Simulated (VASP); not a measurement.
# BiAu2 (Fd-3m) in VASP: single point with r2SCAN

Aim: the single point of BiAu2 with r2SCAN.

Program: VASP 6.6.1. These are calculated values, not measurements. Logs are shortened: lines on timing, memory, paths and dates and some standing lists are left out, and cuts for length are marked.

**1. The cell of the first run**

The structure is cubic, space group Fd-3m (No. 227). Conventional cell: a = 7.942 Å, b = 7.942 Å, c = 7.942 Å, α = 90.00°, β = 90.00°, γ = 90.00°. Within 4.3 Å of Bi (site symmetry -43m) lie 12 Au at 3.29 Å and 4 Bi at 3.44 Å. Au (site symmetry -3m) has 6 Au at 2.81 Å and 6 Bi at 3.29 Å within 3.7 Å.

**2. Single point, r2SCAN**

POSCAR reads:

```
BiAu2
1.0
    0.0000000000      3.9710000000      3.9710000000
    3.9710000000      0.0000000000      3.9710000000
    3.9710000000      3.9710000000      0.0000000000
Bi Au
2 4
Direct
    0.5000000000      0.5000000000      0.5000000000
    0.7500000000      0.7500000000      0.7500000000
    0.1250000000      0.1250000000      0.1250000000
    0.6250000000      0.1250000000      0.1250000000
    0.1250000000      0.1250000000      0.6250000000
    0.1250000000      0.6250000000      0.1250000000
```

INCAR.step1 reads:

```
SYSTEM = BiAu2
ALGO = Normal ; EDIFF = 1E-5
ENCUT = 550 ; GGA = PE
GGA_COMPAT = .False. ; ISMEAR = 0
LASPH = .True. ; LCHARG = .False.
LREAL = .False. ; LWAVE = .True.
NBANDS = 46 ; NELM = 120
PREC = Accurate ; SIGMA = 0.1
```

INCAR.step2 reads:

```
SYSTEM = BiAu2
ALGO = Normal ; EDIFF = 1E-6
ENCUT = 550 ; GGA_COMPAT = .False.
ISIF = 2 ; ISMEAR = 0
ISTART = 1 ; LASPH = .True.
LCHARG = .False. ; LMIXTAU = .True.
LREAL = .False. ; LWAVE = .False.
METAGGA = R2SCAN ; NBANDS = 46
NELM = 120 ; PREC = Accurate
SIGMA = 0.1
```

KPOINTS reads:

```
k-points
0
Gamma
  4 4 4
  0 0 0
```

Potentials or basis: VASP PAW PBE potentials, release 64 (Bi_d, Au).

Command:

```sh
$ cat potpaw_PBE.64/Bi_d/POTCAR potpaw_PBE.64/Au/POTCAR > POTCAR
$ cp INCAR.step1 INCAR
$ mpirun -np 1 vasp_std > vasp.out
$ cp INCAR.step2 INCAR
$ mpirun -np 1 vasp_std > vasp.out
```

OUTCAR:

```text
SYSTEM = BiAu2
   EDIFF = 1E-6
   ENCUT = 550
   ISIF = 2
   ISMEAR = 0
   ISTART = 1
   LASPH = .True.
   LREAL = .False.
   METAGGA = R2SCAN
   NELM = 120
   PREC = Accurate

 ion  position               nearest neighbor table
   1  0.500  0.500  0.500-   6 3.29   4 3.29   3 3.29   5 3.29   5 3.29   5 3.29   3 3.29   4 3.29
                             6 3.29   4 3.29   3 3.29   6 3.29   2 3.44   2 3.44   2 3.44   2 3.44
   2  0.750  0.750  0.750-   5 3.29   3 3.29   4 3.29   6 3.29   4 3.29   6 3.29   3 3.29   6 3.29
                             5 3.29   3 3.29   5 3.29   4 3.29   1 3.44   1 3.44   1 3.44   1 3.44
   3  0.125  0.125  0.125-   4 2.81   5 2.81   6 2.81   5 2.81   6 2.81   4 2.81   1 3.29   2 3.29
                             1 3.29   2 3.29   1 3.29   2 3.29
   4  0.625  0.125  0.125-   3 2.81   5 2.81   6 2.81   3 2.81   5 2.81   6 2.81   2 3.29   1 3.29
                             2 3.29   1 3.29   1 3.29   2 3.29
   5  0.125  0.125  0.625-   3 2.81   3 2.81   4 2.81   6 2.81   6 2.81   4 2.81   1 3.29   2 3.29
                             1 3.29   2 3.29   1 3.29   2 3.29
   6  0.125  0.625  0.125-   3 2.81   5 2.81   3 2.81   4 2.81   5 2.81   4 2.81   1 3.29   2 3.29
                             2 3.29   1 3.29   1 3.29   2 3.29

  LATTYP: Found a face centered cubic cell.
 ALAT       =     7.9420000000

  Lattice vectors:

 A1 = (   0.0000000000,   3.9710000000,   3.9710000000)
 A2 = (   3.9710000000,   0.0000000000,   3.9710000000)
 A3 = (   3.9710000000,   3.9710000000,   0.0000000000)

Analysis of symmetry for initial positions (statically):
=====================================================================
 Subroutine PRICEL returns:
 Original cell was already a primitive cell.

 Routine SETGRP: Setting up the symmetry group for a
 face centered cubic supercell.

 Subroutine GETGRP returns: Found 48 space group operations
 (whereof 24 operations were pure point group operations)
 out of a pool of 48 trial point group operations.

The static configuration has the point symmetry T_d .
 The point group associated with its full space group is O_h .

Analysis of symmetry for dynamics (positions and initial velocities):
=====================================================================
 Subroutine PRICEL returns:
 Original cell was already a primitive cell.

 Routine SETGRP: Setting up the symmetry group for a
 face centered cubic supercell.

 Subroutine GETGRP returns: Found 48 space group operations
 (whereof 24 operations were pure point group operations)
 out of a pool of 48 trial point group operations.

The dynamic configuration has the point symmetry T_d .
 The point group associated with its full space group is O_h .

 Subroutine INISYM returns: Found 48 space group operations
 (whereof 24 operations are pure point group operations),
 and found     1 'primitive' translations

----------------------------------------------------------------------------------------

                                     Primitive cell

  volume of cell :     125.2361

  direct lattice vectors                    reciprocal lattice vectors
     0.000000000  3.971000000  3.971000000    -0.125912868  0.125912868  0.125912868
     3.971000000  0.000000000  3.971000000     0.125912868 -0.125912868  0.125912868
     3.971000000  3.971000000  0.000000000     0.125912868  0.125912868 -0.125912868

  length of vectors
     5.615842056  5.615842056  5.615842056     0.218087485  0.218087485  0.218087485

  position of ions in fractional coordinates (direct lattice)
     0.500000000  0.500000000  0.500000000
     0.750000000  0.750000000  0.750000000
     0.125000000  0.125000000  0.125000000
     0.625000000  0.125000000  0.125000000
     0.125000000  0.125000000  0.625000000
     0.125000000  0.625000000  0.125000000

  ion indices of the primitive-cell ions
   primitive index   ion index
                 1           1
                 2           2
                 3           3
                 4           4
                 5           5
                 6           6

----------------------------------------------------------------------------------------

 KPOINTS: k-points

Automatic generation of k-mesh.
 Grid dimensions read from file:
 generate k-points for:    4    4    4

 Generating k-lattice:

  Cartesian coordinates                     Fractional coordinates (reciprocal lattice)
    -0.031478217  0.031478217  0.031478217     0.250000000  0.000000000  0.000000000
     0.031478217 -0.031478217  0.031478217     0.000000000  0.250000000  0.000000000
     0.031478217  0.031478217 -0.031478217     0.000000000  0.000000000  0.250000000

  Length of vectors
     0.054521871  0.054521871  0.054521871

  Shift w.r.t. Gamma in fractional coordinates (k-lattice)
     0.000000000  0.000000000  0.000000000

 Subroutine IBZKPT returns following result:
 ===========================================

 Found      8 irreducible k-points:

 Following reciprocal coordinates:
            Coordinates               Weight
  0.000000  0.000000  0.000000      1.000000
  0.250000  0.000000  0.000000      8.000000
  0.500000  0.000000  0.000000      4.000000
  0.250000  0.250000  0.000000      6.000000
  0.500000  0.250000  0.000000     24.000000
 -0.250000  0.250000  0.000000     12.000000
  0.500000  0.500000  0.000000      3.000000
 -0.250000  0.500000  0.250000      6.000000
   k-points           NKPTS =      8   k-points in BZ     NKDIM =      8   number of bands    NBANDS=     46
   number of dos      NEDOS =    301   number of ions     NIONS =      6
   total plane-waves  NPLWV = 110592
   dimension x,y,z NGX =    48 NGY =   48 NGZ =   48
   dimension x,y,z NGXF=    96 NGYF=   96 NGZF=   96
   ions per type =               2   4
   NGX,Y,Z   is equivalent  to a cutoff of  14.21, 14.21, 14.21 a.u.
   NGXF,Y,Z  is equivalent  to a cutoff of  28.42, 28.42, 28.42 a.u.
 SYSTEM =  BiAu2
   PREC   = accura    normal or accurate (medium, high low for compatibility)
   ISTART =      1    job   : 0-new  1-cont  2-samecut
   ICHARG =      0    charge: 1-file 2-atom 10-const
   ISPIN  =      1    spin polarized calculation?
   LNONCOLLINEAR =      F non collinear calculations
   LSORBIT =      F    spin-orbit coupling
   LASPH  =      T    aspherical Exc in radial PAW
   ENCUT  =  550.0 eV  40.42 Ry    6.36 a.u.  10.74 10.74 10.74*2*pi/ulx,y,z
   NELM   =    120;   NELMIN=  2; NELMDL=  0     # of ELM steps
   EDIFF  = 0.1E-05   stopping-criterion for ELM
   LREAL  =      F    real-space projection
   EDIFFG = 0.1E-04   stopping-criterion for IOM
   NSW    =      0    number of steps for IOM
   IBRION =     -1    ionic relax: 0-MD 1-quasi-New 2-CG
   NFREE  =      0    steps in history (QN), initial steepest desc. (CG)
   ISIF   =      2    stress and relaxation
   ISYM   =      2    0-nonsym 1-usesym 2-fastsym
   POTIM  = 0.5000    time-step for ionic-motion
   TEBEG  =    0.0;   TEEND  =   0.0 temperature during run
   PSTRESS=    0.0 pullay stress
   NELECT =      74.0000    total number of electrons
   NUPDOWN=      -1.0000    fix difference up-down
   EMIN   =  10.00;   EMAX   =-10.00  energy-range for DOS
   EFERMI =   0.00;   METHOD = LEGACY
   ISMEAR =     0;   SIGMA  =   0.10  broadening in eV -4-tet -1-fermi 0-gaus
   EFERMI_NEDOS =   21; number of points for ismear=-14 and -15
   IALGO  =     38    algorithm
   IMIX   =      4    mixing-type and parameters
     AMIX     =   0.40;   BMIX     =  1.00
     AMIX_MAG =   1.60;   BMIX_MAG =  1.00
  volume/ion in A,a.u.               =      20.87       140.86
  Fermi-wavevector in a.u.,A,eV,Ry     =   1.373754  2.596018 25.676902  1.887199
  Thomas-Fermi vector in A             =   2.499242
   LORBIT       =      0    0 simple, 1 ext, 2 COOP (PROOUT), +10 PAW based schemes
   METAGGA = R2SCAN    functional components
   LHFCALC =     F    Hartree Fock is set to
   AEXX    =    0.0000 exact exchange contribution
   IVDW    =     0    specifies the selected vdW correction
   LEPSILON=     F    determine dielectric tensor
   LRPA    =     F    only Hartree local field effects (RPA)
 non-spin polarized calculation
 Gauss-broadening in eV      SIGMA  =   0.10
  energy-cutoff  :      550.00
  volume of cell :      125.24
 maximum number of plane-waves:      3695
 NGX is ok and might be reduce to    48
   NGX = 21   NGY = 21   NGZ = 21

 number of electron      74.0000005 magnetization

 Free energy of the ion-electron system (eV)
  ---------------------------------------------------
  ext. energy  EPLUGINS =         0.00000000
  ---------------------------------------------------
  free energy    TOTEN  =      -319.31939524 eV

  energy without entropy =     -319.31484073  energy(sigma->0) =     -319.31711799

 E-fermi :   9.1748     XC(G=0): -12.7009

 val. band max:        9.1669958984   @ k =   0.0000   0.0000   0.0000
 cond. band min:       9.3159476396   @ k =   0.2500   0.0000   0.0000
 fundamental gap:      0.1489517412
 Fermi energy:         9.1748232483

 k-point     1 :       0.0000    0.0000    0.0000
  band No.  band energies     occupation
      1     -14.7063      2.00000
      2     -14.7063      2.00000
      3     -14.7063      2.00000
      4     -14.6867      2.00000
      5     -14.6867      2.00000
      6     -14.6115      2.00000
[... 38 lines left out ...]
     45      12.8722      0.00000
     46      17.2271      0.00000

 k-point     2 :       0.2500    0.0000    0.0000
  band No.  band energies     occupation
      1     -14.7124      2.00000
      2     -14.7124      2.00000
      3     -14.7010      2.00000
      4     -14.6779      2.00000
      5     -14.6779      2.00000
      6     -14.6217      2.00000
[... 38 lines left out ...]
     45      14.8047      0.00000
     46      15.9879      0.00000

 k-point     3 :       0.5000    0.0000    0.0000
  band No.  band energies     occupation
      1     -14.7150      2.00000
      2     -14.7150      2.00000
      3     -14.6971      2.00000
      4     -14.6731      2.00000
      5     -14.6731      2.00000
      6     -14.6271      2.00000
[... 38 lines left out ...]
     45      13.9336      0.00000
     46      17.8440      0.00000

 k-point     4 :       0.2500    0.2500    0.0000
  band No.  band energies     occupation
      1     -14.7132      2.00000
      2     -14.7132      2.00000
      3     -14.7049      2.00000
      4     -14.6757      2.00000
      5     -14.6644      2.00000
      6     -14.6385      2.00000
[... 38 lines left out ...]
     45      14.7072      0.00000
     46      16.0793      0.00000

 k-point     5 :       0.5000    0.2500    0.0000
  band No.  band energies     occupation
      1     -14.7234      2.00000
      2     -14.7181      2.00000
      3     -14.6875      2.00000
      4     -14.6643      2.00000
      5     -14.6564      2.00000
      6     -14.6476      2.00000
[... 38 lines left out ...]
     45      15.8486      0.00000
     46      16.5420      0.00000

 k-point     6 :      -0.2500    0.2500    0.0000
  band No.  band energies     occupation
      1     -14.7214      2.00000
      2     -14.7181      2.00000
      3     -14.6861      2.00000
      4     -14.6722      2.00000
      5     -14.6647      2.00000
      6     -14.6355      2.00000
[... 38 lines left out ...]
     45      15.5330      0.00000
     46      16.5100      0.00000

 k-point     7 :       0.5000    0.5000    0.0000
  band No.  band energies     occupation
      1     -14.7205      2.00000
      2     -14.7205      2.00000
      3     -14.6800      2.00000
      4     -14.6800      2.00000
      5     -14.6492      2.00000
      6     -14.6492      2.00000
[... 38 lines left out ...]
     45      15.6048      0.00000
     46      15.6048      0.00000

 k-point     8 :      -0.2500    0.5000    0.2500
  band No.  band energies     occupation
      1     -14.7246      2.00000
      2     -14.7246      2.00000
      3     -14.6649      2.00000
      4     -14.6649      2.00000
      5     -14.6509      2.00000
      6     -14.6509      2.00000
[... 38 lines left out ...]
     45      16.2023      0.00000
     46      16.2023      0.00000

------------------------ aborting loop because EDIFF is reached ----------------------------------------

  FORCE on cell =-STRESS in cart. coord.  units (eV):
  Direction    XX          YY          ZZ          XY          YZ          ZX
  --------------------------------------------------------------------------------------
  -------------------------------------------------------------------------------------
  Total        3.1310409      3.1310409      3.1310409      0.0000000      0.0000000     -0.0000000
  in kB       40.0561927     40.0561927     40.0561927      0.0000000      0.0000000     -0.0000000
  external PRESSURE =      40.0561927 kB  Pullay stress =       0.0000000 kB

 VOLUME and BASIS-vectors are now :
 -----------------------------------------------------------------------------
  energy-cutoff  :      550.00
  volume of cell :      125.24
      direct lattice vectors                 reciprocal lattice vectors
     0.000000000  3.971000000  3.971000000    -0.125912868  0.125912868  0.125912868
     3.971000000  0.000000000  3.971000000     0.125912868 -0.125912868  0.125912868
     3.971000000  3.971000000  0.000000000     0.125912868  0.125912868 -0.125912868

 POSITION                                       TOTAL-FORCE (eV/Angst)
 -----------------------------------------------------------------------------------
      3.97100      3.97100      3.97100        -0.000000     -0.000000     -0.000000
      5.95650      5.95650      5.95650         0.000000      0.000000      0.000000
      0.99275      0.99275      0.99275        -0.000000     -0.000000     -0.000000
      0.99275      2.97825      2.97825        -0.000000     -0.000000     -0.000000
      2.97825      2.97825      0.99275        -0.000000     -0.000000     -0.000000
      2.97825      0.99275      2.97825        -0.000000     -0.000000     -0.000000
 -----------------------------------------------------------------------------------
    total drift:                               -0.000000      0.000000      0.000000

  FREE ENERGIE OF THE ION-ELECTRON SYSTEM (eV)
  ---------------------------------------------------
  free  energy   TOTEN  =      -319.3193952406 eV

  energy  without entropy=     -319.3148407341  energy(sigma->0) =     -319.31711799
```

It took 5.8 min on 1 thread of Intel Xeon 8481C, shared host; peak memory 0.37 GiB.

Results:

* Free energy: -319.3194 eV
* Pressure: 4.0 GPa
* Band gap on the k mesh: zero (bands 37 and 38 overlap by 1.84 eV)

Caveat: the cell stands under pressure; the PAW data sets were made with another functional, which shifts forces and pressure a little; spin-orbit coupling is left out, which moves the levels of the heavy elements.

The gap in the log of VASP goes by the Fermi energy; the results here count the filled bands.